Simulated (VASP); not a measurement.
# GeRh: structure and properties in VASP, part 3 of 5

How well does r2SCAN reproduce what experiment finds for GeRh? The cell is relaxed first, and properties follow on it. The start is a cell from a database of measured crystal structures.

VASP 6.6.1; r2SCAN; plane waves and PAW (Ge_d, Rh_pv).

So far. Step 2 (Relaxing cell and atoms (r2SCAN)): It ends with a largest force of 0.002 eV/Å and a pressure of 0.03 GPa. The volume lies -0.2 % from that of the database's start, which holds the thermal and zero-point expansion of its experiment. Step 3 (Density, ELF and potential (r2SCAN)): In this run the pressure is 0.03 GPa, small enough to go on. The relaxed cell has a, b, c = 5.676, 3.251, 6.495 Å (conventional setting).

### 4. Bands along the symmetry lines (r2SCAN)

Levels along the symmetry lines show where the bands peak and cross; KPOINTS_OPT computes them in the converged potential.

Input file INCAR:

```
SYSTEM = GeRh
PREC = Accurate
ENCUT = 410
EDIFF = 1E-06
NELM = 100
ISMEAR = 0
SIGMA = 0.05
LREAL = .FALSE.
ALGO = Normal
METAGGA = R2SCAN
LASPH = .TRUE.
NBANDS = 83
LORBIT = 11
LWAVE = .FALSE.
LCHARG = .FALSE.
KPAR = 4
```

Input file POSCAR:

```
GeRh
1.0
    5.6755439096      0.0000000000      0.0000000000
    0.0000000000      3.2513660861      0.0000000000
    0.0000000000      0.0000000000      6.4952860596
Ge Rh
4 4
Direct
    0.8086124110      0.7500000000      0.5614265768
    0.1913875890      0.2500000000      0.4385734232
    0.6913875890      0.2500000000      0.0614265768
    0.3086124110      0.7500000000      0.9385734232
    0.9958806712      0.7500000000      0.2029454263
    0.0041193288      0.2500000000      0.7970545737
    0.5041193288      0.2500000000      0.7029454263
    0.4958806712      0.7500000000      0.2970545737
```

Input file KPOINTS:

```
Automatic mesh
0
Gamma
4 7 4
0 0 0
```

Input file KPOINTS_OPT:

```
Line mode
12
Line-mode
Reciprocal
  0.00000000   0.00000000   0.00000000 GAMMA
  0.00000000  -0.50000000   0.00000000 X

  0.00000000  -0.50000000   0.00000000 X
 -0.50000000  -0.50000000   0.00000000 S

 -0.50000000  -0.50000000   0.00000000 S
 -0.50000000   0.00000000   0.00000000 Y

 -0.50000000   0.00000000   0.00000000 Y
  0.00000000   0.00000000   0.00000000 GAMMA

  0.00000000   0.00000000   0.00000000 GAMMA
  0.00000000   0.00000000  -0.50000000 Z

  0.00000000   0.00000000  -0.50000000 Z
  0.00000000  -0.50000000  -0.50000000 U

  0.00000000  -0.50000000  -0.50000000 U
 -0.50000000  -0.50000000  -0.50000000 R

 -0.50000000  -0.50000000  -0.50000000 R
 -0.50000000   0.00000000  -0.50000000 T

 -0.50000000   0.00000000  -0.50000000 T
  0.00000000   0.00000000  -0.50000000 Z

 -0.50000000   0.00000000   0.00000000 Y
 -0.50000000   0.00000000  -0.50000000 T

  0.00000000  -0.50000000  -0.50000000 U
  0.00000000  -0.50000000   0.00000000 X

 -0.50000000  -0.50000000   0.00000000 S
 -0.50000000  -0.50000000  -0.50000000 R
```

The projector-augmented-wave data sets are Ge_d and Rh_pv (PBE family, release 64).

Run with:

```console
> mpirun -np 4 vasp_std
```

Log:

```text
[banner, memory and clock lines left out]
running    4 mpi-ranks, on    1 nodes
 distrk:  each k-point on    1 cores,    4 groups
 distr:  one band on    1 cores,    1 groups

 POSCAR found type information on POSCAR GeRh
 POSCAR found :  2 types and       8 ions
 [... a notice as in an earlier step ...]

 LDA part: xc-table for (None), standard interpolation
 POSCAR, INCAR and KPOINTS ok, starting setup
 FFT: planning ... GRIDC
 FFT: planning ... GRID_SOFT
 FFT: planning ... GRID
 WAVECAR not read
 entering main loop
       N       E                     dE             d eps       ncg     rms          rms(c)
DAV:   1     0.140936595266E+04    0.14094E+04   -0.47074E+04  8600   0.331E+03
DAV:   2     0.702804336881E+02   -0.13391E+04   -0.12566E+04  5976   0.881E+02
DAV:   3    -0.166631759278E+03   -0.23691E+03   -0.22639E+03  6233   0.224E+02
DAV:   4    -0.180385369700E+03   -0.13754E+02   -0.13615E+02  6791   0.602E+01
DAV:   5    -0.180745733647E+03   -0.36036E+00   -0.36018E+00  7120   0.104E+01    0.241E+01
DAV:   6    -0.157264533334E+03    0.23481E+02   -0.19588E+01  6393   0.248E+01    0.725E+00
DAV:   7    -0.156516131039E+03    0.74840E+00   -0.22457E+00  6847   0.964E+00    0.451E+00
DAV:   8    -0.156519420869E+03   -0.32898E-02   -0.14300E-01  6872   0.213E+00    0.184E+00
DAV:   9    -0.156517089859E+03    0.23310E-02   -0.36267E-02  6954   0.118E+00    0.183E-01
DAV:  10    -0.156518019666E+03   -0.92981E-03   -0.34434E-03  7384   0.440E-01    0.933E-02
DAV:  11    -0.156518063719E+03   -0.44054E-04   -0.26848E-04  7210   0.854E-02    0.451E-02
DAV:  12    -0.156518035192E+03    0.28528E-04   -0.39204E-05  7568   0.384E-02    0.890E-03
DAV:  13    -0.156518037825E+03   -0.26339E-05   -0.21099E-06  5269   0.897E-03    0.298E-03
DAV:  14    -0.156518037792E+03    0.33131E-07   -0.51788E-07  3384   0.531E-03
   1 F= -.15651804E+03 E0= -.15651526E+03  d E =-.555878E-02
 Start KPOINTS_OPT (optional k-point list driver)
k-point batch [1-36\144]
       N       E                     dE             ncg
DAV:   1     0.120567035007E+05   -0.85913E+05     8724
DAV:   2    -0.364243074882E+05   -0.48481E+05     5976
DAV:   3    -0.448925390044E+05   -0.84682E+04     6295
DAV:   4    -0.453966207588E+05   -0.50408E+03     6584
DAV:   5    -0.454104979875E+05   -0.13877E+02     7414
DAV:   6    -0.454109340747E+05   -0.43609E+00     8159
DAV:   7    -0.454109461230E+05   -0.12048E-01     7815
DAV:   8    -0.454109463571E+05   -0.23408E-03     8093
DAV:   9    -0.454109463603E+05   -0.32452E-05     4694
DAV:  10    -0.454109463608E+05   -0.46447E-06     4120
[...]
k-point batch [109-144\144]
       N       E                     dE             ncg
DAV:   1     0.120675046175E+05   -0.96238E+05     8707
DAV:   2    -0.364741341831E+05   -0.48542E+05     5976
DAV:   3    -0.449193350761E+05   -0.84452E+04     6273
DAV:   4    -0.454072418693E+05   -0.48791E+03     6659
DAV:   5    -0.454206313035E+05   -0.13389E+02     7340
DAV:   6    -0.454210547524E+05   -0.42345E+00     8289
DAV:   7    -0.454210653066E+05   -0.10554E-01     7786
DAV:   8    -0.454210654871E+05   -0.18050E-03     8034
DAV:   9    -0.454210654892E+05   -0.21356E-05     4727
DAV:  10    -0.454210654896E+05   -0.42791E-06     3925
```

The job ended after 9.2 min (4 MPI ranks of Intel Xeon Platinum 8259CL at 2.50GHz (Skylake/Cascade Lake), shared host; peak memory 1.8 GiB).

Parts of OUTCAR (step 4):

```text
 Found     36 irreducible k-points:

   k-points           NKPTS =     36   k-points in BZ     NKDIM =     36   number of bands    NBANDS=     83

   NELECT =     116.0000    total number of electrons

 E-fermi :   9.4671

 k-point     1 :       0.0000    0.0000    0.0000
  band No.  band energies     occupation
    ...
     54       7.8948      2.00000
     55       8.0562      2.00000
     56       8.2275      2.00000
     57       8.3242      2.00000
     58       8.9613      2.00000
     59       9.8590      0.00000
     60      11.1007      0.00000
     61      11.7556      0.00000
     62      12.0113      0.00000
     63      14.5444      0.00000
    ...

 k-point     2 :       0.2500    0.0000    0.0000
  band No.  band energies     occupation
    ...
     54       7.8473      2.00000
     55       7.9692      2.00000
     56       8.1032      2.00000
     57       8.3158      2.00000
     58       8.6028      2.00000
     59      10.1626      0.00000
     60      11.9100      0.00000
     61      12.2800      0.00000
     62      13.0592      0.00000
     63      13.2517      0.00000
    ...

  Total        0.0658852      0.0147622      0.0136433      0.0000000      0.0000000      0.0000000
  in kB        0.8806977      0.1973284      0.1823714      0.0000000      0.0000000      0.0000000
  external PRESSURE =       0.4201325 kB  Pullay stress =       0.0000000 kB

 POSITION                                       TOTAL-FORCE (eV/Angst)
 -----------------------------------------------------------------------------------
      4.58932      2.43852      3.64663        -0.000539     -0.000000     -0.001869
      1.08623      0.81284      2.84866         0.000539      0.000000      0.001869
      3.92400      0.81284      0.39898         0.000539     -0.000000     -0.001869
      1.75154      2.43852      6.09630        -0.000539     -0.000000      0.001869
      5.65216      2.43852      1.31819        -0.001457      0.000000      0.001118
      0.02338      0.81284      5.17710         0.001457     -0.000000     -0.001118
      2.86115      0.81284      4.56583         0.001457      0.000000      0.001118
      2.81439      2.43852      1.92945        -0.001457     -0.000000     -0.001118
 -----------------------------------------------------------------------------------
    total drift:                               -0.000000      0.000000     -0.000000

  FREE ENERGIE OF THE ION-ELECTRON SYSTEM (eV)
  ---------------------------------------------------
  free  energy   TOTEN  =      -156.5180377923 eV

  energy  without entropy=     -156.5124790116  energy(sigma->0) =     -156.51525840

[... 9 parts as in an earlier step ...]

[... 5 further parts left out ...]
```

Spin-orbit coupling is off here; it would split degenerate levels.

This step gave:

```
bands    : 83
pressure : 0.04201 GPa
```

Electronic bands along the path, in eV, zero at the Fermi level; # counts the bands kept:

| point | #21 | #22 | #23 | #24 | #25 | #26 | #27 | #28 |
| --- | --- | --- | --- | --- | --- | --- | --- | --- |
| Γ | -1.41 | -1.24 | -1.14 | -0.51 | 0.39 | 1.63 | 2.29 | 2.54 |
| 0.45 of the way | -1.49 | -1.23 | -0.14 | -0.06 | 0.15 | 0.55 | 2.62 | 2.66 |
| X | -0.81 | -0.81 | -0.29 | -0.29 | 0.06 | 0.06 | 0.97 | 0.97 |
| 0.55 of the way | -0.47 | -0.47 | -0.24 | -0.24 | -0.21 | -0.21 | 1.53 | 1.53 |
| S | -0.58 | -0.58 | -0.20 | -0.20 | -0.20 | -0.20 | 1.95 | 1.95 |
| 0.45 of the way | -1.28 | -1.28 | -0.40 | -0.40 | 0.97 | 0.97 | 2.66 | 2.66 |
| Y | -1.31 | -1.31 | -1.25 | -1.25 | 1.83 | 1.83 | 4.06 | 4.06 |
| 0.55 of the way | -1.46 | -1.37 | -1.15 | -0.82 | 0.64 | 2.32 | 2.73 | 3.44 |
| Γ | -1.41 | -1.24 | -1.14 | -0.51 | 0.39 | 1.63 | 2.29 | 2.54 |
| 0.55 of the way | -1.33 | -1.29 | -1.18 | -1.03 | 0.59 | 2.05 | 2.40 | 2.86 |
| Z | -1.26 | -1.26 | -1.24 | -1.24 | 1.11 | 1.11 | 3.62 | 3.62 |
| 0.45 of the way | -1.20 | -1.20 | -0.70 | -0.70 | 0.93 | 0.93 | 1.84 | 1.84 |
| U | -1.24 | -1.24 | -0.53 | -0.53 | -0.08 | -0.08 | 1.53 | 1.53 |
| 0.45 of the way | -1.31 | -1.31 | -0.41 | -0.41 | -0.15 | -0.15 | 2.10 | 2.10 |
| R | -1.48 | -1.48 | -0.25 | -0.25 | -0.25 | -0.25 | 3.55 | 3.55 |
| 0.45 of the way | -1.49 | -1.49 | -0.02 | -0.02 | 1.56 | 1.56 | 1.91 | 1.91 |
| T | -1.49 | -1.49 | -0.53 | -0.53 | 1.86 | 1.86 | 3.57 | 3.57 |
| 0.55 of the way | -1.33 | -1.33 | -0.85 | -0.85 | 1.21 | 1.21 | 3.63 | 3.63 |
| Z | -1.26 | -1.26 | -1.24 | -1.24 | 1.11 | 1.11 | 3.62 | 3.62 |
| jump to Y | -1.31 | -1.31 | -1.25 | -1.25 | 1.83 | 1.83 | 4.06 | 4.06 |
| 0.45 of the way | -1.35 | -1.35 | -1.06 | -1.06 | 1.96 | 1.96 | 3.57 | 3.57 |
| T | -1.49 | -1.49 | -0.53 | -0.53 | 1.86 | 1.86 | 3.57 | 3.57 |
| jump to U | -1.24 | -1.24 | -0.53 | -0.53 | -0.08 | -0.08 | 1.53 | 1.53 |
| 0.55 of the way | -0.98 | -0.98 | -0.46 | -0.46 | -0.02 | -0.02 | 1.05 | 1.05 |
| X | -0.81 | -0.81 | -0.29 | -0.29 | 0.06 | 0.06 | 0.97 | 0.97 |
| jump to S | -0.58 | -0.58 | -0.20 | -0.20 | -0.20 | -0.20 | 1.95 | 1.95 |

Of the projections kept (Ge, Rh), the largest for each band there; the rest of the weight can lie on other orbitals:

| point | #21 | #22 | #23 | #24 | #25 | #26 | #27 | #28 |
| --- | --- | --- | --- | --- | --- | --- | --- | --- |
| Γ | Rh 0.98 | Rh 0.97 | Rh 0.99 | Rh 0.82 | Rh 0.89 | Ge 0.78 | Rh 0.71 | Rh 0.74 |
| X | Rh 0.85 | Rh 0.85 | Rh 0.91 | Rh 0.91 | Rh 0.80 | Rh 0.80 | Rh 0.87 | Rh 0.87 |
| S | Rh 0.89 | Rh 0.89 | Rh 0.87 | Rh 0.87 | Rh 0.87 | Rh 0.87 | Rh 0.72 | Rh 0.72 |
| Y | Rh 0.97 | Rh 0.97 | Rh 0.99 | Rh 0.99 | Rh 0.58 | Rh 0.58 | Ge 0.59 | Ge 0.59 |
| Γ | Rh 0.98 | Rh 0.97 | Rh 0.99 | Rh 0.82 | Rh 0.89 | Ge 0.78 | Rh 0.71 | Rh 0.74 |
| Z | Rh 0.65 | Rh 0.65 | Rh 0.99 | Rh 0.99 | Rh 0.88 | Rh 0.88 | Ge 0.63 | Ge 0.63 |

There is no gap at this level.

### 5. Density of states (r2SCAN)

Here the states are counted by energy and projected on the atoms. The mesh is finer than in the run before.

INCAR, as its differences from that of step 4:

```diff
@@ -5,3 +5,3 @@
 NELM = 100
-ISMEAR = 0
+ISMEAR = -5
 SIGMA = 0.05
@@ -16 +16,2 @@
 KPAR = 4
+NEDOS = 2001
```

POSCAR is that of step 4.

Input file KPOINTS:

```
Automatic mesh
0
Gamma
6 10 5
0 0 0
```

Run with:

```console
> mpirun -np 4 vasp_std
```

Log:

```text
[... set-up lines as in an earlier step ...]
 entering main loop
       N       E                     dE             d eps       ncg     rms          rms(c)
DAV:   1     0.140773066718E+04    0.14077E+04   -0.46948E+04 17295   0.332E+03
DAV:   2     0.693122059084E+02   -0.13384E+04   -0.12557E+04 11952   0.880E+02
DAV:   3    -0.166573118415E+03   -0.23589E+03   -0.22525E+03 12523   0.223E+02
DAV:   4    -0.180370286130E+03   -0.13797E+02   -0.13648E+02 13472   0.602E+01
DAV:   5    -0.180731541978E+03   -0.36126E+00   -0.36118E+00 14410   0.104E+01    0.241E+01
DAV:   6    -0.157280854533E+03    0.23451E+02   -0.19636E+01 12781   0.248E+01    0.730E+00
DAV:   7    -0.156508711469E+03    0.77214E+00   -0.23394E+00 13683   0.971E+00    0.454E+00
DAV:   8    -0.156512203482E+03   -0.34920E-02   -0.14336E-01 13778   0.217E+00    0.184E+00
DAV:   9    -0.156512383826E+03   -0.18034E-03   -0.36326E-02 13983   0.117E+00    0.184E-01
DAV:  10    -0.156512994597E+03   -0.61077E-03   -0.34223E-03 14745   0.444E-01    0.942E-02
DAV:  11    -0.156513056964E+03   -0.62367E-04   -0.26855E-04 14113   0.858E-02    0.461E-02
DAV:  12    -0.156513002130E+03    0.54834E-04   -0.40865E-05 14838   0.381E-02    0.915E-03
DAV:  13    -0.156513008384E+03   -0.62541E-05   -0.25225E-06 10837   0.916E-03    0.274E-03
DAV:  14    -0.156513007462E+03    0.92276E-06   -0.49210E-07  6663   0.506E-03
   1 F= -.15651301E+03 E0= -.15651301E+03  d E =0.000000E+00
 -----------------------------------------------------------------------------
|                                                                             |
|           W    W    AA    RRRRR   N    N  II  N    N   GGGG   !!!           |
|           W    W   A  A   R    R  NN   N  II  NN   N  G    G  !!!           |
|           W    W  A    A  R    R  N N  N  II  N N  N  G       !!!           |
|           W WW W  AAAAAA  RRRRR   N  N N  II  N  N N  G  GGG   !            |
|           WW  WW  A    A  R   R   N   NN  II  N   NN  G    G                |
|           W    W  A    A  R    R  N    N  II  N    N   GGGG   !!!           |
|                                                                             |
|     Tetrahedron method does not include variations of the Fermi             |
|     occupations, so forces and stress will be inaccurate. We suggest        |
|     using a different smearing scheme ISMEAR = 1 or 2 for metals in         |
|     relaxations.                                                            |
|                                                                             |
 -----------------------------------------------------------------------------
```

Run time: 5.6 min. Hardware: 4 MPI ranks; peak memory 1.8 GiB.

OUTCAR, selected parts (step 5):

```text
   k-points           NKPTS =     72   k-points in BZ     NKDIM =     72   number of bands    NBANDS=     83

   NELECT =     116.0000    total number of electrons

 E-fermi :   9.3907

 k-point     1 :       0.0000    0.0000    0.0000
  band No.  band energies     occupation
    ...
     54       7.8957      2.00000
     55       8.0513      2.00000
     56       8.2235      2.00000
     57       8.3248      2.00000
     58       8.9632      2.00000
     59       9.8625      0.00000
     60      11.1015      0.00000
     61      11.7571      0.00000
     62      12.0130      0.00000
     63      14.5440      0.00000
    ...

  Total        0.1670430     -0.1043670      0.0260078      0.0000000      0.0000000      0.0000000
  in kB        2.2328889     -1.3950892      0.3476499      0.0000000      0.0000000      0.0000000
  external PRESSURE =       0.3951498 kB  Pullay stress =       0.0000000 kB

 POSITION                                       TOTAL-FORCE (eV/Angst)
 -----------------------------------------------------------------------------------
      4.58932      2.43852      3.64663         0.008805     -0.000000     -0.012601
      1.08623      0.81284      2.84866        -0.008805      0.000000      0.012601
      3.92400      0.81284      0.39898        -0.008805      0.000000     -0.012601
      1.75154      2.43852      6.09630         0.008805      0.000000      0.012601
      5.65216      2.43852      1.31819         0.021334      0.000000      0.020007
      0.02338      0.81284      5.17710        -0.021334      0.000000     -0.020007
      2.86115      0.81284      4.56583        -0.021334      0.000000      0.020007
      2.81439      2.43852      1.92945         0.021334     -0.000000     -0.020007
 -----------------------------------------------------------------------------------
    total drift:                               -0.000000      0.000000     -0.000000

  FREE ENERGIE OF THE ION-ELECTRON SYSTEM (eV)
  ---------------------------------------------------
  free  energy   TOTEN  =      -156.5130074617 eV

  energy  without entropy=     -156.5130074617  energy(sigma->0) =     -156.51300746

[... 7 parts as in an earlier step ...]

[... 9 further parts left out ...]
```

With tetrahedra the forces and stress of a metal are not exact derivatives of the energy.

This step gave:

* irreducible k-points: 72
* free energy (TOTEN): -156.5130 eV
* Fermi energy: 9.391 eV
* pressure: 0.03951 GPa
* DOS at the Fermi level: 3.441 states/eV/cell

The density of states has structure finer than the step of the table below, so its rows give means over 0.5 eV, whole bins alone (the curve runs from -12.0 to 4.16 eV). Peaks (eV: height): total -3.92: 13.3, -3.70: 13.3, -2.56: 14.8, -1.34: 12.3; Rh d -3.92: 8.60, -3.70: 8.73, -2.56: 10.9, -1.34: 10.3; Ge p -5.28: 1.76, -4.20: 1.76, -3.92: 1.47, -3.70: 1.46; Rh p -8.64: 0.279, -3.34: 0.293, -2.56: 0.323, -2.27: 0.287; Rh s -9.28: 0.200, -5.35: 0.543, -4.20: 0.273, -3.92: 0.240.

States under -12.0 eV and over 4.2 eV are left out. The density of states by energy, zero at the Fermi level; means over each step; values in states/eV/cell:

| energy (eV) | total | Rh d | Ge p | Rh p | Rh s | Ge s |
| --- | --- | --- | --- | --- | --- | --- |
| -11.5 | 1.16 | 0.0237 | 0.0243 | 0.0279 | 0.115 | 0.567 |
| -11.0 | 1.63 | 0.0565 | 0.0426 | 0.0510 | 0.118 | 0.815 |
| -10.5 | 1.45 | 0.0778 | 0.0439 | 0.0487 | 0.0803 | 0.726 |
| -10.0 | 1.21 | 0.107 | 0.0373 | 0.0361 | 0.0574 | 0.604 |
| -9.5 | 2.16 | 0.255 | 0.0618 | 0.0561 | 0.126 | 1.05 |
| -9.0 | 3.36 | 0.471 | 0.0784 | 0.104 | 0.159 | 1.65 |
| -8.5 | 4.13 | 0.641 | 0.0713 | 0.156 | 0.0728 | 2.14 |
| -8.0 | 4.2e-4 | 0 | 0 | 0 | 0 | 0 |
| -7.5 | 0 | 0 | 0 | 0 | 0 | 0 |
| -7.0 | 0 | 0 | 0 | 0 | 0 | 0 |
| -6.5 | 0.158 | 0.0417 | 0.0352 | 0.00187 | 0.0210 | 0.00273 |
| -6.0 | 2.18 | 0.651 | 0.496 | 0.0388 | 0.221 | 0.0346 |
| -5.5 | 5.27 | 1.79 | 1.17 | 0.117 | 0.428 | 0.0833 |
| -5.0 | 4.60 | 1.88 | 0.966 | 0.109 | 0.239 | 0.0833 |
| -4.5 | 5.52 | 2.87 | 0.942 | 0.109 | 0.213 | 0.0731 |
| -4.0 | 9.77 | 6.15 | 1.22 | 0.174 | 0.182 | 0.0554 |
| -3.5 | 9.67 | 6.39 | 1.00 | 0.222 | 0.121 | 0.0481 |
| -3.0 | 8.65 | 5.93 | 0.759 | 0.205 | 0.0815 | 0.0646 |
| -2.5 | 11.0 | 7.96 | 0.712 | 0.268 | 0.0786 | 0.0829 |
| -2.0 | 8.69 | 6.34 | 0.594 | 0.237 | 0.0788 | 0.0507 |
| -1.5 | 9.37 | 7.44 | 0.430 | 0.177 | 0.0869 | 0.0472 |
| -1.0 | 6.52 | 5.04 | 0.353 | 0.173 | 0.0604 | 0.0711 |
| -0.5 | 4.51 | 3.01 | 0.452 | 0.197 | 0.0730 | 0.0813 |
| 0.0 | 3.39 | 2.18 | 0.369 | 0.152 | 0.0819 | 0.0779 |
| 0.5 | 1.96 | 1.25 | 0.237 | 0.0722 | 0.0615 | 0.0586 |
| 1.0 | 2.40 | 1.49 | 0.308 | 0.0753 | 0.0795 | 0.110 |
| 1.5 | 2.74 | 1.45 | 0.448 | 0.116 | 0.0786 | 0.183 |
| 2.0 | 2.67 | 1.24 | 0.514 | 0.129 | 0.0759 | 0.191 |
| 2.5 | 2.77 | 1.16 | 0.596 | 0.151 | 0.0748 | 0.192 |
| 3.0 | 2.86 | 1.11 | 0.627 | 0.136 | 0.0945 | 0.265 |
| 3.5 | 3.92 | 1.42 | 0.866 | 0.173 | 0.145 | 0.411 |

The finer mesh and the other smearing move the Fermi level by -0.08 eV from the 4×7×4 run, one measure of the sampling error in the zero of the bands above. Of the states within 0.3 eV of the Fermi level, the largest shares in the PAW spheres are Rh d 65 % and Ge p 11 %. The rest lies in smaller channels or between the spheres.

[end of part 3 of 5]

[Lines on the potential files, build, host, timing and source positions are cut from VASP's logs without a mark.]

[Logs are printed without paths, hosts, clocks, repeated set-up lines and the standing remarks that a program may print on its own settings, such as how far it seeks lower states.]

[Hosts, paths, dates, database ids (printed as entryN), source tags and the programs' standing remarks are cut or masked in the printed files.]

[A measured line is paired with the nearest computed mode of its activity, which favours agreement.]

[In band tables of VASP the shares of atoms and orbitals are scaled to a sum of 1 inside the atoms' spheres.]
